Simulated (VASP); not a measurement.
# PW (Pnma) in VASP: a series of runs

The runs below take PW through single point, with PBEsol.

Program: VASP 6.6.1. These are calculated values, not measurements. Logs are shortened: lines on timing, memory, paths and dates and some standing lists are left out, and cuts for length are marked.

### 1 The cell of the first run

It takes space group Pnma (No. 62, orthorhombic). Conventional cell: a = 5.811 Å, b = 3.291 Å, c = 6.321 Å, α = 90.00°, β = 90.00°, γ = 90.00°. P (site symmetry m) has 6 W at 2.40 to 3.04 Å and 6 P at 3.23 to 3.34 Å within 3.4 Å. W (site symmetry m) has 6 P at 2.40 to 3.04 Å and 6 W at 2.76 to 3.29 Å within 3.3 Å.

### 2 Single point, PBEsol

Input file INCAR:

```
PREC = Accurate
ENCUT = 520
EDIFF = 1E-6
ISMEAR = -1
SIGMA = 0.1
LREAL = F
LASPH = T
NELM = 100
ALGO = Normal
ISIF = 2
LWAVE = F
LCHARG = F
GGA = PS
NBANDS = 48
```

Input file KPOINTS:

```
regular mesh
0
Gamma
  5 8 5
```

Input file POSCAR:

```
PW
1.0
    5.8107379719      0.0000000000      0.0000000000
    0.0000000000      3.2910914034      0.0000000000
    0.0000000000      0.0000000000      6.3209689430
P W
4 4
Direct
    0.8000000000      0.7500000000      0.6200000000
    0.2000000000      0.2500000000      0.3800000000
    0.7000000000      0.2500000000      0.1200000000
    0.3000000000      0.7500000000      0.8800000000
    0.0000000000      0.7500000000      0.1750000000
    0.0000000000      0.2500000000      0.8250000000
    0.5000000000      0.2500000000      0.6750000000
    0.5000000000      0.7500000000      0.3250000000
```

Potentials or basis: VASP PAW PBE potentials, release 64 (P, W_sv).

Run with:

```bash
cat potpaw_PBE.64/P/POTCAR potpaw_PBE.64/W_sv/POTCAR > POTCAR
mpirun -np 1 vasp_std > vasp.out
```

OUTCAR:

```text
PREC = Accurate
   ENCUT = 520
   EDIFF = 1E-6
   ISMEAR = -1
   LREAL = F
   LASPH = T
   NELM = 100
   ISIF = 2
   GGA = PS

 ion  position               nearest neighbor table
   1  0.800  0.750  0.620-   6 2.40   6 2.40   7 2.42   7 2.42   8 2.55   5 3.04
   2  0.200  0.250  0.380-   5 2.40   5 2.40   8 2.42   8 2.42   7 2.55   6 3.04
   3  0.700  0.250  0.120-   8 2.40   8 2.40   5 2.42   5 2.42   6 2.55   7 3.04
   4  0.300  0.750  0.880-   7 2.40   7 2.40   6 2.42   6 2.42   5 2.55   8 3.04
   5  0.000  0.750  0.175-   2 2.40   2 2.40   3 2.42   3 2.42   4 2.55   6 2.76   6 2.76   1 3.04
                             8 3.06   8 3.06
   6  0.000  0.250  0.825-   1 2.40   1 2.40   4 2.42   4 2.42   3 2.55   5 2.76   5 2.76   2 3.04
                             7 3.06   7 3.06
   7  0.500  0.250  0.675-   4 2.40   4 2.40   1 2.42   1 2.42   2 2.55   8 2.76   8 2.76   3 3.04
                             6 3.06   6 3.06
   8  0.500  0.750  0.325-   3 2.40   3 2.40   2 2.42   2 2.42   1 2.55   7 2.76   7 2.76   4 3.04
                             5 3.06   5 3.06

  LATTYP: Found a simple orthorhombic cell.
 ALAT       =     3.2910914034
 B/A-ratio  =     1.7655960469
 C/A-ratio  =     1.9206300185

  Lattice vectors:

 A1 = (   0.0000000000,  -3.2910914034,   0.0000000000)
 A2 = (   5.8107379719,   0.0000000000,   0.0000000000)
 A3 = (   0.0000000000,   0.0000000000,   6.3209689430)

Analysis of symmetry for initial positions (statically):
=====================================================================
 Subroutine PRICEL returns:
 Original cell was already a primitive cell.

 Routine SETGRP: Setting up the symmetry group for a
 simple orthorhombic supercell.

 Subroutine GETGRP returns: Found  8 space group operations
 (whereof  2 operations were pure point group operations)
 out of a pool of  8 trial point group operations.

The static configuration has the point symmetry S_2 .
 The point group associated with its full space group is D_2h.

Analysis of symmetry for dynamics (positions and initial velocities):
=====================================================================
 Subroutine PRICEL returns:
 Original cell was already a primitive cell.

 Routine SETGRP: Setting up the symmetry group for a
 simple orthorhombic supercell.

 Subroutine GETGRP returns: Found  8 space group operations
 (whereof  2 operations were pure point group operations)
 out of a pool of  8 trial point group operations.

The dynamic configuration has the point symmetry S_2 .
 The point group associated with its full space group is D_2h.

 Subroutine INISYM returns: Found  8 space group operations
 (whereof  2 operations are pure point group operations),
 and found     1 'primitive' translations

----------------------------------------------------------------------------------------

                                     Primitive cell

  volume of cell :     120.8801

  direct lattice vectors                    reciprocal lattice vectors
     5.810737972  0.000000000  0.000000000     0.172095180  0.000000000  0.000000000
     0.000000000  3.291091403  0.000000000     0.000000000  0.303850570  0.000000000
     0.000000000  0.000000000  6.320968943     0.000000000  0.000000000  0.158203593

  length of vectors
     5.810737972  3.291091403  6.320968943     0.172095180  0.303850570  0.158203593

  position of ions in fractional coordinates (direct lattice)
     0.800000000  0.750000000  0.620000000
     0.200000000  0.250000000  0.380000000
     0.700000000  0.250000000  0.120000000
     0.300000000  0.750000000  0.880000000
     0.000000000  0.750000000  0.175000000
     0.000000000  0.250000000  0.825000000
     0.500000000  0.250000000  0.675000000
     0.500000000  0.750000000  0.325000000

  ion indices of the primitive-cell ions
   primitive index   ion index
                 1           1
                 2           2
                 3           3
                 4           4
                 5           5
                 6           6
                 7           7
                 8           8

----------------------------------------------------------------------------------------

 KPOINTS: regular mesh

Automatic generation of k-mesh.
 Grid dimensions read from file:
 generate k-points for:    5    8    5

 Generating k-lattice:

  Cartesian coordinates                     Fractional coordinates (reciprocal lattice)
     0.034419036  0.000000000  0.000000000     0.200000000  0.000000000  0.000000000
     0.000000000  0.037981321  0.000000000     0.000000000  0.125000000  0.000000000
     0.000000000  0.000000000  0.031640719     0.000000000  0.000000000  0.200000000

  Length of vectors
     0.034419036  0.037981321  0.031640719

  Shift w.r.t. Gamma in fractional coordinates (k-lattice)
     0.000000000  0.000000000  0.000000000

 Subroutine IBZKPT returns following result:
 ===========================================

 Found     45 irreducible k-points:

 Following reciprocal coordinates:
            Coordinates               Weight
  0.000000  0.000000  0.000000      1.000000
  0.200000  0.000000  0.000000      2.000000
  0.400000  0.000000  0.000000      2.000000
  0.000000  0.125000  0.000000      2.000000
  0.200000  0.125000  0.000000      4.000000
  0.400000  0.125000  0.000000      4.000000
[... 16 lines left out ...]
  0.200000  0.250000  0.200000      8.000000
  0.400000  0.250000  0.200000      8.000000
 [... further k-points ...]
   k-points           NKPTS =     45   k-points in BZ     NKDIM =     45   number of bands    NBANDS=     48
   number of dos      NEDOS =    301   number of ions     NIONS =      8
   total plane-waves  NPLWV =  55296
   dimension x,y,z NGX =    48 NGY =   24 NGZ =   48
   dimension x,y,z NGXF=    96 NGYF=   48 NGZF=   96
   ions per type =               4   4
   NGX,Y,Z   is equivalent  to a cutoff of  13.73, 12.12, 12.62 a.u.
   NGXF,Y,Z  is equivalent  to a cutoff of  27.47, 24.25, 25.25 a.u.
 SYSTEM =  unknown system
   PREC   = accura    normal or accurate (medium, high low for compatibility)
   ISTART =      0    job   : 0-new  1-cont  2-samecut
   ICHARG =      2    charge: 1-file 2-atom 10-const
   ISPIN  =      1    spin polarized calculation?
   LNONCOLLINEAR =      F non collinear calculations
   LSORBIT =      F    spin-orbit coupling
   LASPH  =      T    aspherical Exc in radial PAW
   ENCUT  =  520.0 eV  38.22 Ry    6.18 a.u.  10.80  6.12 11.75*2*pi/ulx,y,z
   NELM   =    100;   NELMIN=  2; NELMDL= -5     # of ELM steps
   EDIFF  = 0.1E-05   stopping-criterion for ELM
   LREAL  =      F    real-space projection
   EDIFFG = 0.1E-04   stopping-criterion for IOM
   NSW    =      0    number of steps for IOM
   IBRION =     -1    ionic relax: 0-MD 1-quasi-New 2-CG
   NFREE  =      0    steps in history (QN), initial steepest desc. (CG)
   ISIF   =      2    stress and relaxation
   ISYM   =      2    0-nonsym 1-usesym 2-fastsym
   POTIM  = 0.5000    time-step for ionic-motion
   TEBEG  =    0.0;   TEEND  =   0.0 temperature during run
   PSTRESS=    0.0 pullay stress
   NELECT =      76.0000    total number of electrons
   NUPDOWN=      -1.0000    fix difference up-down
   EMIN   =  10.00;   EMAX   =-10.00  energy-range for DOS
   EFERMI =   0.00;   METHOD = LEGACY
   ISMEAR =    -1;   SIGMA  =   0.10  broadening in eV -4-tet -1-fermi 0-gaus
   EFERMI_NEDOS =   21; number of points for ismear=-14 and -15
   IALGO  =     38    algorithm
   IMIX   =      4    mixing-type and parameters
     AMIX     =   0.40;   BMIX     =  1.00
     AMIX_MAG =   1.60;   BMIX_MAG =  1.00
  volume/ion in A,a.u.               =      15.11       101.97
  Fermi-wavevector in a.u.,A,eV,Ry     =   1.402473  2.650289 26.761701  1.966930
  Thomas-Fermi vector in A             =   2.525231
   LORBIT       =      0    0 simple, 1 ext, 2 COOP (PROOUT), +10 PAW based schemes
   GGA     = PS    functional components
   LHFCALC =     F    Hartree Fock is set to
   AEXX    =    0.0000 exact exchange contribution
   IVDW    =     0    specifies the selected vdW correction
   LEPSILON=     F    determine dielectric tensor
   LRPA    =     F    only Hartree local field effects (RPA)
 non-spin polarized calculation
  energy-cutoff  :      520.00
  volume of cell :      120.88
 maximum number of plane-waves:      3282
 NGX is ok and might be reduce to    48
   NGX = 21   NGY = 13   NGZ = 23

 number of electron      76.0000007 magnetization

 Free energy of the ion-electron system (eV)
  ---------------------------------------------------
  ext. energy  EPLUGINS =         0.00000000
  ---------------------------------------------------
  free energy    TOTEN  =       -79.81297841 eV

  energy without entropy =      -79.66421110  energy(sigma->0) =      -79.73859475

 E-fermi :  10.6629     XC(G=0): -12.5616

 val. band max:       10.6583473210   @ k =   0.2000   0.1250   0.2000
 cond. band min:      10.6667438868   @ k =   0.0000   0.0000   0.4000
 fundamental gap:      0.0083965658
 Fermi energy:        10.6628641979

 k-point     1 :       0.0000    0.0000    0.0000
  band No.  band energies     occupation
      1     -63.6583      2.00000
      2     -63.6431      2.00000
      3     -63.6028      2.00000
      4     -63.5876      2.00000
      5     -28.2185      2.00000
      6     -28.2014      2.00000
[... 40 lines left out ...]
     47      13.7354      0.00000
     48      13.7859      0.00000

 k-point     2 :       0.2000    0.0000    0.0000
  band No.  band energies     occupation
      1     -63.6569      2.00000
      2     -63.6445      2.00000
      3     -63.6013      2.00000
      4     -63.5891      2.00000
      5     -28.2125      2.00000
      6     -28.1675      2.00000
[... 40 lines left out ...]
     47      13.5617      0.00000
     48      13.8406      0.00000

 k-point     3 :       0.4000    0.0000    0.0000
  band No.  band energies     occupation
      1     -63.6530      2.00000
      2     -63.6483      2.00000
      3     -63.5976      2.00000
      4     -63.5929      2.00000
      5     -28.1862      2.00000
      6     -28.1545      2.00000
[... 1060 lines left out ...]
     47      14.0761      0.00000
     48      14.4056      0.00000

 k-point    24 :       0.4000    0.2500    0.2000
  band No.  band energies     occupation
      1     -63.6418      2.00000
      2     -63.6380      2.00000
      3     -63.6024      2.00000
      4     -63.5987      2.00000
      5     -28.1770      2.00000
      6     -28.1619      2.00000
[... 40 lines left out ...]
     47      14.1773      0.00000
     48      14.5791      0.00000

 [... further k-points ...]
[... 5 lines left out ...]
  --------------------------------------------------------------------------------------
  -------------------------------------------------------------------------------------
  Total       -0.1542551      5.0445558      1.6869033      0.0000000      0.0000000      0.0000000
  in kB       -2.0445381     66.8618851     22.3586657      0.0000000      0.0000000      0.0000000
  external PRESSURE =      29.0586709 kB  Pullay stress =       0.0000000 kB

 VOLUME and BASIS-vectors are now :
 -----------------------------------------------------------------------------
  energy-cutoff  :      520.00
  volume of cell :      120.88
      direct lattice vectors                 reciprocal lattice vectors
     5.810737972  0.000000000  0.000000000     0.172095180  0.000000000  0.000000000
     0.000000000  3.291091403  0.000000000     0.000000000  0.303850570  0.000000000
     0.000000000  0.000000000  6.320968943     0.000000000  0.000000000  0.158203593

 POSITION                                       TOTAL-FORCE (eV/Angst)
 -----------------------------------------------------------------------------------
      4.64859      2.46832      3.91900        -0.475485     -0.000000     -2.435954
      1.16215      0.82277      2.40197         0.475485      0.000000      2.435954
      4.06752      0.82277      0.75852         0.475485     -0.000000     -2.435954
      1.74322      2.46832      5.56245        -0.475485     -0.000000      2.435954
      0.00000      2.46832      1.10617        -0.148174      0.000000      0.285641
      0.00000      0.82277      5.21480         0.148174     -0.000000     -0.285641
      2.90537      0.82277      4.26665         0.148174     -0.000000      0.285641
      2.90537      2.46832      2.05431        -0.148174     -0.000000     -0.285641
 -----------------------------------------------------------------------------------
    total drift:                                0.000000     -0.000000     -0.000000

  FREE ENERGIE OF THE ION-ELECTRON SYSTEM (eV)
  ---------------------------------------------------
  free  energy   TOTEN  =       -79.8129784108 eV

  energy  without entropy=      -79.6642110972  energy(sigma->0) =      -79.73859475
```

Wall time 4.7 min (1 thread of Intel Xeon 8259CL, shared host); peak memory 0.35 GiB.

What came out:

- Free energy: -79.8130 eV
- Pressure: 2.9 GPa
- Largest force: 2.482 eV/Å
- Band gap on the k mesh: zero (bands 38 and 39 overlap by 1.30 eV)

Forces in eV/Å, atoms in the order of the input:
```
P   -0.475  0.000 -2.436
P    0.475  0.000  2.436
P    0.475  0.000 -2.436
P   -0.475  0.000  2.436
W   -0.148  0.000  0.286
W    0.148  0.000 -0.286
W    0.148  0.000  0.286
W   -0.148  0.000 -0.286
```

Levels at points of the mesh, in eV from the Fermi level:
```
           k point  band 35  band 36  band 37  band 38  band 39  band 40  band 41  band 42
(0.00, 0.00, 0.00)    -1.49    -1.49    -1.01    -0.67    -0.61    -0.33     0.81     1.14
(0.00, 0.50, 0.00)    -1.88    -1.88    -0.47    -0.47    -0.37    -0.37     1.40     1.40
```

Caveat: the stress differs along the axes, from -0 to 7 GPa; the PAW data sets were made with another functional, which shifts forces and pressure a little; spin-orbit coupling is left out, which moves the levels of the heavy elements.

### 3 Single point, PBEsol

This run uses another cell than the first one, of 15.47 Å³/atom.

Input file INCAR:

```
PREC     = Accurate       # precision mode
ENCUT    = 520            # plane-wave cutoff, eV
EDIFF    = 1E-6           # SCF threshold, eV
ISMEAR   = -1             # smearing method
SIGMA    = 0.1            # smearing width, eV
LREAL    = F              # projectors in reciprocal space
LASPH    = T              # aspherical terms in the spheres
NELM     = 80             # most SCF steps
ALGO     = Normal         # electronic algorithm
ISIF     = 2              # what is computed and relaxed
LWAVE    = F              # write WAVECAR
LCHARG   = T              # write CHGCAR
GGA      = PS             # functional
LELF     = T              # ELF
LVHAR    = T            
NBANDS   = 48             # bands
```

KPOINTS is that of step 2.

Edit POSCAR of step 2 so:

```diff
@@ -2,5 +2,5 @@
 1.0
-    5.8107379719      0.0000000000      0.0000000000
-    0.0000000000      3.2910914034      0.0000000000
-    0.0000000000      0.0000000000      6.3209689430
+    5.8564936981      0.0000000000      0.0000000000
+    0.0000000000      3.3170065759      0.0000000000
+    0.0000000000      0.0000000000      6.3707424013
 P W
```

Potentials or basis: VASP PAW PBE potentials, release 64 (P, W_sv).

Run with:

```bash
cat potpaw_PBE.64/P/POTCAR potpaw_PBE.64/W_sv/POTCAR > POTCAR
mpirun -np 1 vasp_std > vasp.out
```

Wall time 5.6 min (1 thread of Intel Xeon 8259CL, shared host); peak memory 0.36 GiB.

It converged, with:

```
Free energy            : -79.8159 eV
Pressure               : -2.6 GPa
Largest force          : 2.307 eV/Å
Band gap on the k mesh : zero (bands 38 and 39 overlap by 1.27 eV)
```

Forces on the atoms (eV/Å):
```
P   -0.594  0.000 -2.229
P    0.594  0.000  2.229
P    0.594  0.000 -2.229
P   -0.594  0.000  2.229
W   -0.130  0.000  0.148
W    0.130  0.000 -0.148
W    0.130  0.000  0.148
W   -0.130  0.000 -0.148
```

Stress tensor (GPa, compression positive):
```
-5.75  0.00  0.00
 0.00  0.51  0.00
 0.00  0.00 -2.63
```

Levels at points of the mesh, in eV from the Fermi level:
| k point | band 36 | band 37 | band 38 | band 39 | band 40 | band 41 |
| --- | --- | --- | --- | --- | --- | --- |
| (0.00, 0.00, 0.00) | -1.43 | -1.02 | -0.65 | -0.60 | -0.31 | 0.77 |
| (0.00, 0.50, 0.00) | -1.83 | -0.45 | -0.45 | -0.35 | -0.35 | 1.34 |

Caveat: the stress differs along the axes, from -6 to 1 GPa; the PAW data sets were made with another functional, which shifts forces and pressure a little; spin-orbit coupling is left out, which moves the levels of the heavy elements.

### 4 Single point, PBEsol

This run uses another cell than the first one, of 15.83 Å³/atom.

Input file INCAR:

```
SYSTEM = PW
  PREC = Accurate
  ENCUT = 520
  EDIFF = 1E-6
  ISMEAR = -1
  SIGMA = 0.1
  LREAL = .False.
  LASPH = .True.
  NELM = 100
  ALGO = Normal
  ISIF = 2
  LWAVE = .False.
  LCHARG = .False.
  GGA = PS
  NBANDS = 48
```

Input file KPOINTS:

```
regular mesh
0
Gamma
  5 8 5
  0 0 0
```

Edit POSCAR of step 3 so:

```diff
@@ -2,5 +2,5 @@
 1.0
-    5.8564936981      0.0000000000      0.0000000000
-    0.0000000000      3.3170065759      0.0000000000
-    0.0000000000      0.0000000000      6.3707424013
+    5.9015454201      0.0000000000      0.0000000000
+    0.0000000000      3.3425230138      0.0000000000
+    0.0000000000      0.0000000000      6.4197500380
 P W
```

Run with:

```bash
cat potpaw_PBE.64/P/POTCAR potpaw_PBE.64/W_sv/POTCAR > POTCAR
mpirun -np 1 vasp_std > vasp.out
```

Wall time 5 min (1 thread of Intel Xeon 8259CL, shared host); peak memory 0.37 GiB.

The run converged. Its results:

```
Free energy            : -79.7254 eV
Pressure               : -7.5 GPa
Largest force          : 2.152 eV/Å
Band gap on the k mesh : zero (bands 38 and 39 overlap by 1.24 eV)
```

Forces on the atoms (eV/Å):
```
P   -0.701  0.000 -2.035
P    0.701  0.000  2.035
P    0.701  0.000 -2.035
P   -0.701  0.000  2.035
W   -0.114  0.000  0.021
W    0.114  0.000 -0.021
W    0.114  0.000  0.021
W   -0.114  0.000 -0.021
```

Stress tensor (GPa, compression positive):
```
-10.63   0.00   0.00
  0.00  -4.94   0.00
  0.00   0.00  -6.91
```

Levels at points of the mesh, in eV from the Fermi level:
```tsv
k point	band 35	band 36	band 37	band 38	band 39	band 40	band 41	band 42
(0.00, 0.00, 0.00)	-1.47	-1.38	-1.03	-0.63	-0.59	-0.29	0.74	1.05
(0.00, 0.50, 0.00)	-1.78	-1.78	-0.44	-0.44	-0.32	-0.32	1.28	1.28
```

Caveat: the stress differs along the axes, from -11 to -5 GPa; the PAW data sets were made with another functional, which shifts forces and pressure a little; spin-orbit coupling is left out, which moves the levels of the heavy elements.

### 5 The runs side by side

```csv
cell,gap on the mesh (eV),pressure (GPa),largest force (eV/Å)
"a = 5.811, b = 3.291, c = 6.321 Å, 8 atoms",none,2.9,2.48
"a = 5.856, b = 3.317, c = 6.371 Å, 8 atoms",none,-2.6,2.31
"a = 5.902, b = 3.343, c = 6.420 Å, 8 atoms",none,-7.5,2.15
```

Alike in all rows: task single point; level PBEsol; potentials or basis VASP PAW PBE potentials, release 64 (P, W_sv); no spin polarisation; k mesh 5 × 8 × 5; cutoff (eV) 520; smearing fermi-dirac 0.1 eV.

Caveats: the PAW data sets were made with another functional, which shifts forces and pressure a little; spin-orbit coupling is left out, which moves the levels of the heavy elements; the stress differs along the axes, from -0 to 7 GPa (at least some runs); the stress differs along the axes, from -6 to 1 GPa (at least some runs); the stress differs along the axes, from -11 to -5 GPa (at least some runs).

Absolute energies hang on the potentials; compare differences alone.
